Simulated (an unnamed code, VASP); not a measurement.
Two plane-wave programs on BaAlGeH

```
Ba Al Ge H
1.0
     4.68034    0.00000    0.00000
    -2.34017    4.05329    0.00000
     0.00000    0.00000    4.49506
Ba Al Ge H
1 1 1 1
Direct
  0.00000 0.00000 0.00000
  0.66667 0.33333 0.53950
  0.33333 0.66667 0.45510
  0.66667 0.33333 0.87030
```

Alike in both runs: task single point; functional LDA; k mesh 9 × 9 × 6; occupations gaussian, width 0.05 eV; no spin polarisation.

|  | VASP | unnamed code |
| --- | --- | --- |
| version | VASP 6.6.1 | unnamed code |
| potentials or method | VASP PAW LDA potentials, release 64 (Ba_sv, Al, Ge_d, H) | scalar-relativistic, plane waves, PAW |
| plane-wave cutoff (eV) | 520 | 420 |
| valence electrons in the cell | 28 | 28 |

The unnamed code gave:

* gap on the k mesh at the Fermi level (eV): 0.21
* least direct gap on the mesh (eV): 0.39
* pressure (GPa): -2.8
* largest component of the traceless stress (GPa): 11.76
* rms of the force components (eV/Å): 1.073

Estimate VASP's values.

gap on the k mesh at the Fermi level (eV): 0.24; least direct gap on the mesh (eV): 0.43; pressure (GPa): -2.4; largest component of the traceless stress (GPa): 11.78; rms of the force components (eV/Å): 1.083.

Atom by atom the forces differ by 0.014 eV/Å (rms over components).

Caveats: spin-orbit coupling is left out, which moves the levels of the heavy elements; an odd mesh through Γ misses points on the zone boundary, where band edges often lie; forces of over 1 eV/Å show positions far from the minimum, so gaps and moduli don't describe the material at rest.
